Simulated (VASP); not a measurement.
# Lu2CF2 in VASP: single point with PBE

Aim: the single point of Lu2CF2 with PBE.

Program: VASP 6.6.1. These are calculated values, not measurements. Logs are shortened: lines on timing, memory, paths and dates and some standing lists are left out, and cuts for length are marked.

**1. The cell of the first run**

The cell holds a slab with vacuum, 5 atoms: a = 3.479 Å, b = 3.479 Å, c = 20.030 Å, α = 90.00°, β = 90.00°, γ = 60.00°.

**2. Single point, PBE**

INCAR reads:

```
SYSTEM = Lu2CF2
ALGO = Normal ; EDIFF = 1E-7
ENCUT = 520 ; GGA = PE
ISIF = 2 ; ISMEAR = 0
LASPH = .True. ; LCHARG = .False.
LREAL = .False. ; LWAVE = .False.
NBANDS = 42 ; NELM = 60
PREC = Accurate ; SIGMA = 0.01
```

KPOINTS reads:

```
k-points
0
Gamma
  9 9 1
  0 0 0
```

POSCAR reads:

```
Lu2CF2
1.0
    3.4793540077      0.0000000032      0.0000000000
    1.7396770011      3.0132089610      0.0000000000
    0.0000000000      0.0000000000     20.0300000000
Lu F C
2 2 1
Direct
    0.6666666667      0.6666666667      0.5659825011
    0.3333333333      0.3333333333      0.4340174989
    0.6666666667      0.6666666667      0.3745112026
    0.3333333333      0.3333333333      0.6254887974
    0.0000000000      0.0000000000      0.5000000000
```

Potentials or basis: VASP PAW PBE potentials, release 64 (Lu, F, C).

The run is started by

```sh
> cat potpaw_PBE.64/Lu/POTCAR potpaw_PBE.64/F/POTCAR potpaw_PBE.64/C/POTCAR > POTCAR
> mpirun -np 1 vasp_std > vasp.out
```

OUTCAR:

```text
SYSTEM = Lu2CF2
   EDIFF = 1E-7
   ENCUT = 520
   GGA = PE
   ISIF = 2
   ISMEAR = 0
   LASPH = .True.
   LREAL = .False.
   NELM = 60
   PREC = Accurate

 ion  position               nearest neighbor table
   1  0.667  0.667  0.566-   4 2.34   4 2.34   4 2.34   5 2.40   5 2.40   5 2.40   2 3.32   2 3.32
                             2 3.32
   2  0.333  0.333  0.434-   3 2.34   3 2.34   3 2.34   5 2.40   5 2.40   5 2.40   1 3.32   1 3.32
                             1 3.32
   3  0.667  0.667  0.375-   2 2.34   2 2.34   2 2.34
   4  0.333  0.333  0.625-   1 2.34   1 2.34   1 2.34
   5  0.000  0.000  0.500-   1 2.40   2 2.40   1 2.40   2 2.40   1 2.40   2 2.40

  LATTYP: Found a hexagonal cell.
 ALAT       =     3.4793540077
 C/A-ratio  =     5.7568157640

  Lattice vectors:

 A1 = (  -1.7396770011,  -3.0132089610,   0.0000000000)
 A2 = (   3.4793540077,   0.0000000032,   0.0000000000)
 A3 = (   0.0000000000,   0.0000000000,  20.0300000000)

Analysis of symmetry for initial positions (statically):
=====================================================================
 Subroutine PRICEL returns:
 Original cell was already a primitive cell.

 Routine SETGRP: Setting up the symmetry group for a
 hexagonal supercell.

 Subroutine GETGRP returns: Found 12 space group operations
 (whereof 12 operations were pure point group operations)
 out of a pool of 24 trial point group operations.

The static configuration has the point symmetry D_3d.

Analysis of symmetry for dynamics (positions and initial velocities):
=====================================================================
 Subroutine PRICEL returns:
 Original cell was already a primitive cell.

 Routine SETGRP: Setting up the symmetry group for a
 hexagonal supercell.

 Subroutine GETGRP returns: Found 12 space group operations
 (whereof 12 operations were pure point group operations)
 out of a pool of 24 trial point group operations.

The dynamic configuration has the point symmetry D_3d.

 Subroutine INISYM returns: Found 12 space group operations
 (whereof 12 operations are pure point group operations),
 and found     1 'primitive' translations

----------------------------------------------------------------------------------------

                                     Primitive cell

  volume of cell :     209.9949

  direct lattice vectors                    reciprocal lattice vectors
     3.479354008  0.000000003  0.000000000     0.287409674 -0.165936052  0.000000000
     1.739677001  3.013208961  0.000000000    -0.000000000  0.331872105  0.000000000
     0.000000000  0.000000000 20.030000000     0.000000000  0.000000000  0.049925112

  length of vectors
     3.479354008  3.479354008 20.030000000     0.331872105  0.331872105  0.049925112

  position of ions in fractional coordinates (direct lattice)
     0.666666667  0.666666667  0.565982501
     0.333333333  0.333333333  0.434017499
     0.666666667  0.666666667  0.374511203
     0.333333333  0.333333333  0.625488797
     0.000000000  0.000000000  0.500000000

  ion indices of the primitive-cell ions
   primitive index   ion index
                 1           1
                 2           2
                 3           3
                 4           4
                 5           5

----------------------------------------------------------------------------------------

 KPOINTS: k-points

Automatic generation of k-mesh.
 Grid dimensions read from file:
 generate k-points for:    9    9    1

 Generating k-lattice:

  Cartesian coordinates                     Fractional coordinates (reciprocal lattice)
     0.031934408 -0.018437339  0.000000000     0.111111111  0.000000000  0.000000000
    -0.000000000  0.036874678  0.000000000     0.000000000  0.111111111  0.000000000
     0.000000000  0.000000000  0.049925112     0.000000000  0.000000000  1.000000000

  Length of vectors
     0.036874678  0.036874678  0.049925112

  Shift w.r.t. Gamma in fractional coordinates (k-lattice)
     0.000000000  0.000000000  0.000000000

 Subroutine IBZKPT returns following result:
 ===========================================

 Found     12 irreducible k-points:

 Following reciprocal coordinates:
            Coordinates               Weight
  0.000000  0.000000  0.000000      1.000000
  0.111111  0.000000  0.000000      6.000000
  0.222222  0.000000  0.000000      6.000000
  0.333333  0.000000  0.000000      6.000000
  0.444444  0.000000  0.000000      6.000000
  0.222222  0.111111  0.000000      6.000000
  0.333333  0.111111  0.000000     12.000000
  0.444444  0.111111  0.000000     12.000000
 -0.444444  0.111111  0.000000      6.000000
  0.444444  0.222222  0.000000      6.000000
 -0.444444  0.222222  0.000000     12.000000
 -0.333333  0.333333  0.000000      2.000000
   k-points           NKPTS =     12   k-points in BZ     NKDIM =     12   number of bands    NBANDS=     42
   number of dos      NEDOS =    301   number of ions     NIONS =      5
   total plane-waves  NPLWV = 117600
   dimension x,y,z NGX =    28 NGY =   28 NGZ =  150
   dimension x,y,z NGXF=    56 NGYF=   56 NGZF=  300
   ions per type =               2   2   1
   NGX,Y,Z   is equivalent  to a cutoff of  13.38, 13.38, 12.45 a.u.
   NGXF,Y,Z  is equivalent  to a cutoff of  26.76, 26.76, 24.90 a.u.
 SYSTEM =  Lu2CF2
   PREC   = accura    normal or accurate (medium, high low for compatibility)
   ISTART =      0    job   : 0-new  1-cont  2-samecut
   ICHARG =      2    charge: 1-file 2-atom 10-const
   ISPIN  =      1    spin polarized calculation?
   LNONCOLLINEAR =      F non collinear calculations
   LSORBIT =      F    spin-orbit coupling
   LASPH  =      T    aspherical Exc in radial PAW
   ENCUT  =  520.0 eV  38.22 Ry    6.18 a.u.   6.47  6.47 37.24*2*pi/ulx,y,z
   NELM   =     60;   NELMIN=  2; NELMDL= -5     # of ELM steps
   EDIFF  = 0.1E-06   stopping-criterion for ELM
   LREAL  =      F    real-space projection
   EDIFFG = 0.1E-05   stopping-criterion for IOM
   NSW    =      0    number of steps for IOM
   IBRION =     -1    ionic relax: 0-MD 1-quasi-New 2-CG
   NFREE  =      0    steps in history (QN), initial steepest desc. (CG)
   ISIF   =      2    stress and relaxation
   ISYM   =      2    0-nonsym 1-usesym 2-fastsym
   POTIM  = 0.5000    time-step for ionic-motion
   TEBEG  =    0.0;   TEEND  =   0.0 temperature during run
   PSTRESS=    0.0 pullay stress
   NELECT =      68.0000    total number of electrons
   NUPDOWN=      -1.0000    fix difference up-down
   EMIN   =  10.00;   EMAX   =-10.00  energy-range for DOS
   EFERMI =   0.00;   METHOD = LEGACY
   ISMEAR =     0;   SIGMA  =   0.01  broadening in eV -4-tet -1-fermi 0-gaus
   EFERMI_NEDOS =   21; number of points for ismear=-14 and -15
   IALGO  =     38    algorithm
   IMIX   =      4    mixing-type and parameters
     AMIX     =   0.40;   BMIX     =  1.00
     AMIX_MAG =   1.60;   BMIX_MAG =  1.00
  volume/ion in A,a.u.               =      42.00       283.42
  Fermi-wavevector in a.u.,A,eV,Ry     =   1.124195  2.124420 17.195229  1.263814
  Thomas-Fermi vector in A             =   2.260865
   LORBIT       =      0    0 simple, 1 ext, 2 COOP (PROOUT), +10 PAW based schemes
   GGA     = PE    functional components
   LHFCALC =     F    Hartree Fock is set to
   AEXX    =    0.0000 exact exchange contribution
   IVDW    =     0    specifies the selected vdW correction
   LEPSILON=     F    determine dielectric tensor
   LRPA    =     F    only Hartree local field effects (RPA)
 non-spin polarized calculation
 Gauss-broadening in eV      SIGMA  =   0.01
  energy-cutoff  :      520.00
  volume of cell :      209.99
 maximum number of plane-waves:      5715
 NGX is ok and might be reduce to    28
   NGX = 13   NGY = 13   NGZ = 75

 number of electron      68.0000015 magnetization

 Free energy of the ion-electron system (eV)
  ---------------------------------------------------
  ext. energy  EPLUGINS =         0.00000000
  ---------------------------------------------------
  free energy    TOTEN  =       -33.66671452 eV

  energy without entropy =      -33.66671452  energy(sigma->0) =      -33.66671452

 E-fermi :  -1.8843     XC(G=0):  -4.3278

 val. band max:       -1.9932247169   @ k =   0.0000   0.0000   0.0000
 cond. band min:      -0.7863088657   @ k =   0.4444   0.0000   0.0000
 fundamental gap:      1.2069158512
 Fermi energy:        -1.8842721301

 k-point     1 :       0.0000    0.0000    0.0000
  band No.  band energies     occupation
      1     -57.0498      2.00000
      2     -57.0237      2.00000
      3     -28.3320      2.00000
      4     -28.0375      2.00000
      5     -27.6089      2.00000
      6     -27.6089      2.00000
[... 34 lines left out ...]
     41       2.9435      0.00000
     42       3.6044      0.00000

 k-point     2 :       0.1111    0.0000    0.0000
  band No.  band energies     occupation
      1     -57.0467      2.00000
      2     -57.0220      2.00000
      3     -28.2976      2.00000
      4     -28.0739      2.00000
      5     -27.6712      2.00000
      6     -27.6320      2.00000
[... 34 lines left out ...]
     41       3.1996      0.00000
     42       3.6626      0.00000

 k-point     3 :       0.2222    0.0000    0.0000
  band No.  band energies     occupation
      1     -57.0387      2.00000
      2     -57.0179      2.00000
      3     -28.2131      2.00000
      4     -28.1914      2.00000
      5     -27.9002      2.00000
      6     -27.6657      2.00000
[... 34 lines left out ...]
     41       3.5400      0.00000
     42       3.9218      0.00000

 k-point     4 :       0.3333    0.0000    0.0000
  band No.  band energies     occupation
      1     -57.0289      2.00000
      2     -57.0139      2.00000
      3     -28.3462      2.00000
      4     -28.2184      2.00000
      5     -27.9976      2.00000
      6     -27.7083      2.00000
[... 34 lines left out ...]
     41       4.0584      0.00000
     42       4.4795      0.00000

 k-point     5 :       0.4444    0.0000    0.0000
  band No.  band energies     occupation
      1     -57.0217      2.00000
      2     -57.0121      2.00000
      3     -28.4511      2.00000
      4     -28.3268      2.00000
      5     -27.9149      2.00000
      6     -27.7351      2.00000
[... 34 lines left out ...]
     41       4.9347      0.00000
     42       5.3166      0.00000

 k-point     6 :       0.2222    0.1111    0.0000
  band No.  band energies     occupation
      1     -57.0411      2.00000
      2     -57.0191      2.00000
      3     -28.2369      2.00000
      4     -28.1490      2.00000
      5     -27.8377      2.00000
      6     -27.6545      2.00000
[... 34 lines left out ...]
     41       3.5149      0.00000
     42       3.7814      0.00000

 k-point     7 :       0.3333    0.1111    0.0000
  band No.  band energies     occupation
      1     -57.0322      2.00000
      2     -57.0151      2.00000
      3     -28.2752      2.00000
      4     -28.1805      2.00000
      5     -28.0002      2.00000
      6     -27.7180      2.00000
[... 34 lines left out ...]
     41       3.8092      0.00000
     42       4.0756      0.00000

 k-point     8 :       0.4444    0.1111    0.0000
  band No.  band energies     occupation
      1     -57.0235      2.00000
      2     -57.0124      2.00000
      3     -28.3929      2.00000
      4     -28.2786      2.00000
      5     -27.9417      2.00000
      6     -27.7765      2.00000
[... 34 lines left out ...]
     41       4.4923      0.00000
     42       5.0074      0.00000

 k-point     9 :      -0.4444    0.1111    0.0000
  band No.  band energies     occupation
      1     -57.0195      2.00000
      2     -57.0119      2.00000
      3     -28.4410      2.00000
      4     -28.3317      2.00000
      5     -27.8817      2.00000
      6     -27.7993      2.00000
[... 34 lines left out ...]
     41       4.9806      0.00000
     42       5.1408      0.00000

 k-point    10 :       0.4444    0.2222    0.0000
  band No.  band energies     occupation
      1     -57.0242      2.00000
      2     -57.0125      2.00000
      3     -28.3417      2.00000
      4     -28.2499      2.00000
      5     -27.9535      2.00000
      6     -27.8109      2.00000
[... 34 lines left out ...]
     41       4.5941      0.00000
     42       4.8050      0.00000

 k-point    11 :      -0.4444    0.2222    0.0000
  band No.  band energies     occupation
      1     -57.0179      2.00000
      2     -57.0120      2.00000
      3     -28.3757      2.00000
      4     -28.3086      2.00000
      5     -27.8956      2.00000
      6     -27.8563      2.00000
[... 34 lines left out ...]
     41       4.7528      0.00000
     42       5.4784      0.00000

 k-point    12 :      -0.3333    0.3333    0.0000
  band No.  band energies     occupation
      1     -57.0137      2.00000
      2     -57.0137      2.00000
      3     -28.3288      2.00000
      4     -28.3288      2.00000
      5     -27.9651      2.00000
      6     -27.8103      2.00000
[... 34 lines left out ...]
     41       5.1868      0.00000
     42       5.1868      0.00000

------------------------ aborting loop because EDIFF is reached ----------------------------------------

  FORCE on cell =-STRESS in cart. coord.  units (eV):
  Direction    XX          YY          ZZ          XY          YZ          ZX
  --------------------------------------------------------------------------------------
  -------------------------------------------------------------------------------------
  Total        0.3126070      0.3126070      0.1597144      0.0000000      0.0000000     -0.0000000
  in kB        2.3850666      2.3850666      1.2185573      0.0000000      0.0000000     -0.0000000
  external PRESSURE =       1.9962302 kB  Pullay stress =       0.0000000 kB

 VOLUME and BASIS-vectors are now :
 -----------------------------------------------------------------------------
  energy-cutoff  :      520.00
  volume of cell :      209.99
      direct lattice vectors                 reciprocal lattice vectors
     3.479354008  0.000000003  0.000000000     0.287409674 -0.165936052  0.000000000
     1.739677001  3.013208961  0.000000000    -0.000000000  0.331872105  0.000000000
     0.000000000  0.000000000 20.030000000     0.000000000  0.000000000  0.049925112

 POSITION                                       TOTAL-FORCE (eV/Angst)
 -----------------------------------------------------------------------------------
      3.47935      2.00881     11.33663        -0.000000     -0.000000      0.022900
      1.73968      1.00440      8.69337         0.000000     -0.000000     -0.022900
      3.47935      2.00881      7.50146        -0.000000      0.000000     -0.041930
      1.73968      1.00440     12.52854         0.000000      0.000000      0.041930
      0.00000      0.00000     10.01500         0.000000     -0.000000      0.000000
 -----------------------------------------------------------------------------------
    total drift:                                0.000000      0.000000      0.000000

  FREE ENERGIE OF THE ION-ELECTRON SYSTEM (eV)
  ---------------------------------------------------
  free  energy   TOTEN  =       -33.6667145211 eV

  energy  without entropy=      -33.6667145211  energy(sigma->0) =      -33.66671452
```

Run time: 3.9 min. Hardware: 1 thread of Intel Xeon Platinum 8488C (Sapphire Rapids), shared host; peak memory 0.38 GiB.

What came out:

```yaml
Free_energy: -33.6667 eV
Largest_force: 0.042 eV/Å
Band_gap_on_the_k_mesh: 1.21 eV (least direct gap 1.48 eV)
```

Forces in eV/Å, atoms in the order of the input:
```
Lu   0.000  0.000  0.023
Lu   0.000  0.000 -0.023
F    0.000  0.000 -0.042
F    0.000  0.000  0.042
C    0.000  0.000  0.000
```

Caveat: there is no dipole correction, which matters where the two faces differ; spin-orbit coupling is left out, which moves the levels of the heavy elements.
